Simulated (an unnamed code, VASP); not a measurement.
# CaMn2Bi2: VASP beside the unnamed code, part 2 of 3

One calculation is typed for both programs; each brings its own data sets and cutoff. How far apart do they land?

VASP 6.6.1 and the unnamed code.

So far. Step 2 (unnamed code: single point, LDA): The run ends at a pressure of -4.74 GPa, with forces up to 0.34 eV/Å.

In doubt: warnings of the run leave room for a lower electronic state (steps 2, 3, 6, 7), so energies may not be the lowest and differences between runs may mislead.

### Step 3. VASP: single point, LDA

Level of this step: LDA, spin-polarised from a ferromagnetic start; plane waves and PAW (Bi_d, Mn_pv, Ca_sv) (VASP).

The same cell, functional (in two slightly different forms), mesh and smearing now go to VASP, with its own data sets and cutoff.

Lines of VASP's logs that name or quote its potential files are left out.

Input file INCAR:

```
SYSTEM = CaMn2Bi2
PREC = Accurate
ENCUT = 400
EDIFF = 1E-06
NELM = 150
ISMEAR = 1
SIGMA = 0.1
LREAL = .FALSE.
ALGO = Normal
GGA = CA
NBANDS = 43
ISPIN = 2
MAGMOM = 0 0 4 4 0
LMAXMIX = 4
LORBIT = 11
LWAVE = .FALSE.
LCHARG = .FALSE.
KPAR = 4
```

Input file POSCAR:

```
CaMn2Bi2
1.0
    4.6263818529      0.0000000000      0.0000000000
   -2.3131909265      4.0065642123      0.0000000000
    0.0000000000      0.0000000000      7.7287920000
Bi Mn Ca
2 2 1
Direct
    0.3333333333      0.6666666667      0.7511910000
    0.6666666667      0.3333333333      0.2488090000
    0.3333333333      0.6666666667      0.3792650000
    0.6666666667      0.3333333333      0.6207350000
    0.0000000000      0.0000000000      0.0000000000
```

Input file KPOINTS:

```
Automatic mesh
0
Gamma
8 8 4
0 0 0
```

PAW data sets: Bi_d, Mn_pv and Ca_sv (LDA family, release 64).

Started as:

```console
$ mpirun -np 4 vasp_std
```

Numbers of over 12 decimals in the logs are rounded to 6 here.

The log of the run:

```text
[banner, memory and clock lines left out]
running    4 mpi-ranks, on    1 nodes
 distrk:  each k-point on    1 cores,    4 groups
 distr:  one band on    1 cores,    1 groups

 POSCAR found type information on POSCAR BiMnCa
 POSCAR found :  3 types and       5 ions
 LDA part: xc-table for (Slater(with rela. corr.)+CA(PZ))
 , standard interpolation
 POSCAR, INCAR and KPOINTS ok, starting setup
 FFT: planning ... GRIDC
 FFT: planning ... GRID_SOFT
 FFT: planning ... GRID
 WAVECAR not read
 entering main loop
       N       E                     dE             d eps       ncg     rms          rms(c)
DAV:   1     0.723291188815E+03    0.72329E+03   -0.31460E+04  6068   0.151E+03
DAV:   2     0.352441806949E+02   -0.68805E+03   -0.67009E+03  6051   0.474E+02
DAV:   3    -0.285470121110E+02   -0.63791E+02   -0.61875E+02  7018   0.162E+02
DAV:   4    -0.319494015459E+02   -0.34024E+01   -0.33568E+01  9037   0.357E+01
DAV:   5    -0.321424649576E+02   -0.19306E+00   -0.19249E+00  9804   0.662E+00    0.129E+01
DAV:   6    -0.345611477870E+02   -0.24187E+01   -0.52099E+01  7750   0.375E+01    0.292E+01
DAV:   7    -0.295714706279E+02    0.49897E+01   -0.19613E+01  7166   0.279E+01    0.715E+00
DAV:   8    -0.298333855289E+02   -0.26191E+00   -0.14699E+00  7530   0.492E+00    0.449E+00
DAV:   9    -0.297337157039E+02    0.99670E-01   -0.81854E-01  7781   0.682E+00    0.220E+00
DAV:  10    -0.297647715463E+02   -0.31056E-01   -0.13227E-01  7717   0.186E+00    0.179E+00
DAV:  11    -0.297698317712E+02   -0.50602E-02   -0.35976E-02  7610   0.147E+00    0.477E-01
DAV:  12    -0.297704453648E+02   -0.61359E-03   -0.75852E-03  8599   0.441E-01    0.188E-01
DAV:  13    -0.297704499298E+02   -0.45650E-05   -0.91089E-04  7802   0.179E-01    0.493E-02
DAV:  14    -0.297704614971E+02   -0.11567E-04   -0.11212E-04  7871   0.966E-02    0.152E-02
DAV:  15    -0.297704662713E+02   -0.47742E-05   -0.12053E-05  9234   0.208E-02    0.940E-03
DAV:  16    -0.297704669143E+02   -0.64299E-06   -0.14977E-06  5561   0.113E-02
   1 F= -.29770467E+02 E0= -.29771056E+02  d E =0.176827E-02  mag=     8.6845
```

Hardware: 4 MPI ranks of Intel Xeon Platinum 8488C (Sapphire Rapids), shared host.

Parts of OUTCAR (step 3):

```text
ion  position               nearest neighbor table
   1  0.333  0.667  0.751-   4 2.86   4 2.86   4 2.86   3 2.87   5 3.29   5 3.29   5 3.29
   2  0.667  0.333  0.249-   3 2.86   3 2.86   3 2.86   4 2.87   5 3.29   5 3.29   5 3.29
   3  0.333  0.667  0.379-   2 2.86   2 2.86   2 2.86   1 2.87
   4  0.667  0.333  0.621-   1 2.86   1 2.86   1 2.86   2 2.87
   5  0.000  0.000  0.000-   1 3.29   2 3.29   2 3.29   1 3.29   2 3.29   1 3.29

  LATTYP: Found a hexagonal cell.
 ALAT       =     4.6263818529
 C/A-ratio  =     1.6705910246

 Subroutine GETGRP returns: Found 12 space group operations
 (whereof 12 operations were pure point group operations)

The static configuration has the point symmetry D_3d.

 Found     35 irreducible k-points:

   k-points           NKPTS =     35   k-points in BZ     NKDIM =     35   number of bands    NBANDS=     43

   dimension x,y,z NGX =    30 NGY =   30 NGZ =   50
   dimension x,y,z NGXF=    60 NGYF=   60 NGZF=  100

   ENCUT  =  400.0 eV  29.40 Ry    5.42 a.u.   7.54  7.54 12.60*2*pi/ulx,y,z

   NELECT =      66.0000    total number of electrons

 k-points in reciprocal lattice and weights: Automatic mesh
   0.00000000  0.00000000  0.00000000       0.004
   0.12500000 -0.00000000  0.00000000       0.023
   0.25000000 -0.00000000  0.00000000       0.023
   0.37500000  0.00000000  0.00000000       0.023
   0.50000000 -0.00000000  0.00000000       0.012
   0.12500000  0.12500000  0.00000000       0.023
   0.25000000  0.12500000  0.00000000       0.047
   0.37500000  0.12500000  0.00000000       0.047
   0.25000000  0.25000000  0.00000000       0.023
[...]
0.25000000  0.25000000  0.50000000       0.023
   0.37500000  0.25000000  0.50000000       0.023

 average (electrostatic) potential at core
       1-105.4657       2-105.4657       3 -70.5699       4 -70.5699       5 -45.2458

 E-fermi :   4.9000

 spin component 1
 k-point     1 :       0.0000    0.0000    0.0000
  band No.  band energies     occupation
    ...
     31       2.5382      1.00000
     32       2.6443      1.00000
     33       2.6443      1.00000
     34       4.7033      1.00889
     35       4.7033      1.00889
     36       5.5661     -0.00000
     37       5.6843     -0.00000
     38       6.1458     -0.00000
     39       6.1458     -0.00000
     40       6.6491     -0.00000
    ...

 k-point     2 :       0.1250   -0.0000    0.0000
  band No.  band energies     occupation
    ...
     32       2.6279      1.00000
     33       2.6409      1.00000
     34       3.9457      1.00000
     35       4.5641      1.00001
     36       4.6208      1.00028
     37       5.7359     -0.00000
     38       5.7494     -0.00000
     39       6.4611     -0.00000
     40       6.8529     -0.00000
     41       7.2654      0.00000
    ...

 k-point     3 :       0.2500   -0.0000    0.0000
  band No.  band energies     occupation
    ...
     32       2.5787      1.00000
     33       2.5881      1.00000
     34       3.1205      1.00000
     35       3.6739      1.00000
     36       4.1906      1.00000
     37       4.9670      0.05108
     38       5.2287     -0.00002
     39       6.7460     -0.00000
     40       6.8505     -0.00000
     41       7.8180      0.00000
    ...

 k-point     4 :       0.3750    0.0000    0.0000
  band No.  band energies     occupation
    ...
     33       2.5472      1.00000
     34       2.8365      1.00000
     35       3.1922      1.00000
     36       3.7495      1.00000
     37       4.1256      1.00000
     38       4.9156      0.37018
     39       6.4789     -0.00000
     40       7.2525      0.00000
     41       7.9578      0.00000
     42       8.0503      0.00000
    ...

 k-point     5 :       0.5000   -0.0000    0.0000
  band No.  band energies     occupation
    ...
     34       2.8793      1.00000
     35       3.1541      1.00000
     36       3.5269      1.00000
     37       3.5979      1.00000
     38       4.8171      0.99724
     39       6.3557     -0.00000
     40       7.4826      0.00000
     41       7.6935      0.00000
     42       8.2278      0.00000
     43       8.2296      0.00000

 k-point     6 :       0.1250    0.1250    0.0000
  band No.  band energies     occupation
    ...
     32       2.5909      1.00000
     33       2.6187      1.00000
     34       3.3294      1.00000
     35       3.8549      1.00000
     36       4.2229      1.00000
     37       4.9970     -0.02171
     38       5.5307     -0.00000
     39       6.6713     -0.00000
     40       7.2901      0.00000
     41       7.5618      0.00000
    ...

  Total       -4.8891621     -4.8891621     -4.8613931      0.0000000      0.0000000      0.0000000
  in kB      -54.6789061    -54.6789061    -54.3683463      0.0000000      0.0000000      0.0000000
  external PRESSURE =     -54.5753861 kB  Pullay stress =       0.0000000 kB

  energy-cutoff  :      400.00
  volume of cell :      143.26
      direct lattice vectors                 reciprocal lattice vectors
     4.626381853  0.000000000  0.000000000     0.216151635  0.124795204  0.000000000
    -2.313190926  4.006564212  0.000000000     0.000000000  0.249590409  0.000000000
     0.000000000  0.000000000  7.728792000     0.000000000  0.000000000  0.129386326

 POSITION                                       TOTAL-FORCE (eV/Angst)
 -----------------------------------------------------------------------------------
     -0.00000      2.67104      5.80580         0.000000      0.000000     -0.428014
      2.31319      1.33552      1.92299        -0.000000     -0.000000      0.428014
     -0.00000      2.67104      2.93126         0.000000      0.000000      0.138586
      2.31319      1.33552      4.79753        -0.000000     -0.000000     -0.138586
      0.00000      0.00000      0.00000         0.000000      0.000000      0.000000
 -----------------------------------------------------------------------------------
    total drift:                               -0.000000      0.000000      0.000000

  FREE ENERGIE OF THE ION-ELECTRON SYSTEM (eV)
  ---------------------------------------------------
  free  energy   TOTEN  =       -29.7704669143 eV

  energy  without entropy=      -29.7722351837  energy(sigma->0) =      -29.77105634

 total charge
# of ion       s       p       d       tot
------------------------------------------
    1        1.440   1.664   9.893  12.996
    2        1.440   1.664   9.893  12.996
    3        0.268   6.159   4.965  11.392
    4        0.268   6.159   4.965  11.392
    5        2.039   5.827   0.246   8.111
--------------------------------------------------
tot          5.455  21.472  29.961  56.888

 magnetization (x)
# of ion       s       p       d       tot
------------------------------------------
    1        0.008  -0.045   0.014  -0.023
    2        0.008  -0.045   0.014  -0.023
    3        0.040   0.034   3.850   3.924
    4        0.040   0.034   3.850   3.924
    5        0.006  -0.000   0.038   0.043
--------------------------------------------------
tot          0.102  -0.022   7.767   7.846

[... 6 further parts left out ...]
```

The run ends at a pressure of -5.46 GPa, with forces up to 0.43 eV/Å.

### Step 4. Differences

Known differences besides the PAW data sets themselves: the two LDA forms differ slightly; the data sets hold 70 valence electrons in the unnamed code (default PAW (the set named soft_2) files) and 66 in VASP; the cutoff is 420 eV in the unnamed code and 400 eV in VASP; the unnamed code makes its cores anew for this functional, VASP keeps those of its LDA data sets; site moments are counted in spheres of each program's own size. Total energies have different zeros and are not compared.

Both answers:

```tsv
quantity	unnamed code	VASP	difference
pressure (GPa)	-4.74	-5.46	+0.72
total moment (μB)	8.95	8.68	+0.26
moment on Mn4 (μB)	4.08	3.92	+0.16
moment on Mn3 (μB)	4.08	3.92	+0.16
moment on Ca5 (μB)	0.07	0.04	+0.03
```

Forces (eV/Å; atoms numbered as in POSCAR):

```tsv
atom	unnamed code x, y, z	VASP x, y, z
Bi1	0.000, 0.000, -0.339	0.000, 0.000, -0.428
Bi2	0.000, 0.000, 0.339	0.000, 0.000, 0.428
Mn3	0.000, 0.000, 0.088	0.000, 0.000, 0.139
Mn4	0.000, 0.000, -0.088	0.000, 0.000, -0.139
Ca5	0.000, 0.000, 0.000	0.000, 0.000, 0.000
```

The forces differ by 37 meV/Å r.m.s., which is 22.7 % of the r.m.s. force of 0.16 eV/Å (both taken over all components).

### Step 5. Looking for the cause

The difference is large enough to ask for its cause, so further runs change the set-up of one program at a time, as the table lists.

```tsv
run	r.m.s. force difference (meV/Å)
as above	37
cores kept as stored, as VASP does, whose cores stay as stored	37
The unnamed code's larger PAW set (cutoff 780 eV)	38
norm-conserving potentials (cutoff 1306 eV)	49
```

Wall times of the further runs, in the table's order: the unnamed code 20 s, the unnamed code 52 s and the unnamed code 64 s, on 2 threads of Arm Neoverse V2, shared host.

### Step 6. VASP: single point, r2SCAN

A single point gives forces, pressure and levels at one fixed geometry, so differences don't come from the geometry; what else differs is listed under the comparison.

INCAR, as its differences from that of step 3:

```diff
@@ -9,3 +9,4 @@
 ALGO = Normal
-GGA = CA
+METAGGA = R2SCAN
+LASPH = .TRUE.
 NBANDS = 43
```

POSCAR is that of step 3.

KPOINTS is that of step 3.

The projector-augmented-wave data sets are Bi_d, Mn_pv and Ca_sv (PBE family, release 64).

Started as:

```console
$ mpirun -np 4 vasp_std
```

The log of the run:

```text
[banner, memory and clock lines left out]
running    4 mpi-ranks, on    1 nodes
[...]
|                                                                             |
|               ----> ADVICE to this user running VASP <----                  |
|                                                                             |
|     You enforced a specific xc type in the INCAR file but a different       |
|     [... a line on the potential file left out ...]
|     I HOPE YOU KNOW WHAT YOU ARE DOING!                                     |
|                                                                             |

 LDA part: xc-table for (None), standard interpolation
 POSCAR, INCAR and KPOINTS ok, starting setup
[...]
entering main loop
       N       E                     dE             d eps       ncg     rms          rms(c)
DAV:   1     0.611641475441E+03    0.61164E+03   -0.32260E+04  6068   0.155E+03
DAV:   2    -0.997920499969E+02   -0.71143E+03   -0.69380E+03  6040   0.490E+02
DAV:   3    -0.166358346716E+03   -0.66566E+02   -0.64705E+02  6828   0.168E+02
DAV:   4    -0.170228021592E+03   -0.38697E+01   -0.38162E+01  9618   0.376E+01
[...]
DAV:  18    -0.155392324898E+03    0.19312E-05   -0.17344E-07  3681   0.353E-03    0.111E-03
DAV:  19    -0.155392323739E+03    0.11591E-05   -0.72831E-08  3641   0.180E-03    0.177E-04
DAV:  20    -0.155392323734E+03    0.52678E-08   -0.22803E-08  3589   0.119E-03
   1 F= -.15539232E+03 E0= -.15539188E+03  d E =-.134473E-02  mag=     9.7963
```

Parts of OUTCAR (step 6):

```text
  Total        0.5176357      0.5176357      0.0825618     -0.0000000      0.0000000      0.0000000
  in kB        5.7890811      5.7890811      0.9233456     -0.0000000      0.0000000      0.0000000
  external PRESSURE =       4.1671693 kB  Pullay stress =       0.0000000 kB

 POSITION                                       TOTAL-FORCE (eV/Angst)
 -----------------------------------------------------------------------------------
     -0.00000      2.67104      5.80580        -0.000000      0.000000      0.153325
      2.31319      1.33552      1.92299        -0.000000     -0.000000     -0.153325
     -0.00000      2.67104      2.93126         0.000000      0.000000     -0.080927
      2.31319      1.33552      4.79753         0.000000      0.000000      0.080927
      0.00000      0.00000      0.00000        -0.000000      0.000000      0.000000
 -----------------------------------------------------------------------------------
    total drift:                               -0.000000      0.000000      0.000000

  FREE ENERGIE OF THE ION-ELECTRON SYSTEM (eV)
  ---------------------------------------------------
  free  energy   TOTEN  =      -155.3923237338 eV

  energy  without entropy=     -155.3909790047  energy(sigma->0) =     -155.39187549

 magnetization (x)
# of ion       s       p       d       tot
------------------------------------------
    1        0.012  -0.034   0.016  -0.006
    2        0.012  -0.034   0.016  -0.006
    3        0.058   0.054   4.286   4.398
    4        0.058   0.054   4.286   4.398
    5        0.005   0.002   0.044   0.050
--------------------------------------------------
tot          0.144   0.043   8.647   8.834

[... 2 parts as in an earlier step ...]

[... 1 further part left out ...]
[key lines of the parts left out:]
E-fermi :   5.5951
```

SCAN-type functionals tend to overstate the moments of itinerant magnets.

### Step 7. The unnamed code: single point, r2SCAN

The same cell, functional, mesh and smearing now go to the unnamed code, which takes its cutoff from its data sets.

Input file input.yaml:

```yaml
crystal:
  lattice:
    - [4.6263818529, 0.0, 0.0]
    - [-2.3131909265, 4.0065642123, 0.0]
    - [0.0, 0.0, 7.728792]
  atoms:
    - { symbol: Bi, position: [0.3333333333, 0.6666666667, 0.751191] }
    - { symbol: Bi, position: [0.6666666667, 0.3333333333, 0.248809] }
    - { symbol: Mn, position: [0.3333333333, 0.6666666667, 0.379265], spin: 4.0 }
    - { symbol: Mn, position: [0.6666666667, 0.3333333333, 0.620735], spin: 4.0 }
    - { symbol: Ca, position: [0.0, 0.0, 0.0] }
hamiltonian:
  xc: r2scan
  pseudopotentials: { kind: paw }
magnetization:
  spin_polarized: true
kpoints:
  mp_grid: { grid: [8, 8, 4] }
scf:
  occupations: { method: methfessel_paxton, width: 0.1 }
  n_extra_bands: 11
output:
  forces: true
  stress: true
  eigenvalues: true
  write_density: true
  write_potential: true
  elf: true
  volumetric_format: npy
```

Started as:

```console
$ dft run input.yaml --threads 2 --pin off --max-ram 4608MiB --backend cpu --events-out ev --progress --plain --runs-dir out
```

The log of the run:

```text
[...]
Crystal: 5 atoms, lattice volume = 143.260 Å³
Basis set: ecut = 500 eV, 3695 PW (Γ), exchange–correlation on 144×144×240 points (64 copies of the dense FFT grid, shifted against one another)
Bands: 46, of which v1, the nominal top of the filled ones, is band 35 counted from 1 (34 counted from 0)
[...]
k-point 1 ↑: bands = [... 31 lower, 5.2057, 5.5084, 5.5169, 5.5169, 8.5551, 8.8419, 8.8419, 9.8587, ... 7 higher]
  k-point 2 ↑: bands = [... 31 lower, 5.2179, 5.5135, 5.5135, 5.6045, 7.8420, 9.1818, 9.1818, 9.3719, ... 7 higher]
  k-point 34 ↓: bands = [... 31 lower, 9.9975, 10.0530, 10.1072, 10.6818, 10.8744, 10.9688, 11.2353, 11.3848, ... 7 higher]
[key lines of the parts left out:]
SCF converged after 18 iterations
Magnetization: 9.7968 μB (39.8984 up, 30.1016 down)
Free energy (F): -34453.472151 eV
Fermi energy:    9.594301 eV
P = ⅓ Tr σ = 0.6336 GPa (6.336 kbar)
```

Wall time 48 s (2 threads of Arm Neoverse V2, shared host); peak memory 1 GiB.

For the pressure, step 4 gave -4.74 GPa; this run, with r2SCAN and cutoff 500 eV, gives 0.634 GPa.

### Step 8. Differences

What differs besides the data sets and the points named for the pairs above, as far as they apply: VASP keeps PBE cores, the unnamed code makes them for the functional; the cutoff is 500 eV in the unnamed code and 400 eV in VASP. Total energies have different zeros and are not compared.

The two programs side by side:

```tsv
quantity	unnamed code	VASP	difference
pressure (GPa)	0.63	0.42	+0.22
total moment (μB)	9.80	9.80	0.00
moment on Mn4 (μB)	4.47	4.40	+0.08
moment on Mn3 (μB)	4.47	4.40	+0.08
moment on Ca5 (μB)	0.07	0.05	+0.02
```

Forces (eV/Å; atoms numbered as in POSCAR):

```tsv
atom	unnamed code x, y, z	VASP x, y, z
Bi1	0.000, 0.000, 0.159	0.000, 0.000, 0.153
Bi2	0.000, 0.000, -0.159	0.000, 0.000, -0.153
Mn3	0.000, 0.000, -0.073	0.000, 0.000, -0.081
Mn4	0.000, 0.000, 0.073	0.000, 0.000, 0.081
Ca5	0.000, 0.000, 0.000	0.000, 0.000, 0.000
```

The forces differ by 3.8 meV/Å r.m.s., which is 6.0 % of the r.m.s. force of 0.06 eV/Å (both taken over all components). The unnamed code's pressure holds a Pulay correction of 0.05 GPa; VASP's holds none.

(Part 2 of 3 ends here.)

[Lines on the potential files, build, host, timing and source positions are cut from VASP's logs without a mark.]

[Logs are printed without paths, hosts, clocks, repeated set-up lines and the standing remarks that a program may print on its own settings, such as how far it seeks lower states.]

[Hosts, paths, dates, database ids (printed as entryN), source tags and the programs' standing remarks are cut or masked in the printed files.]
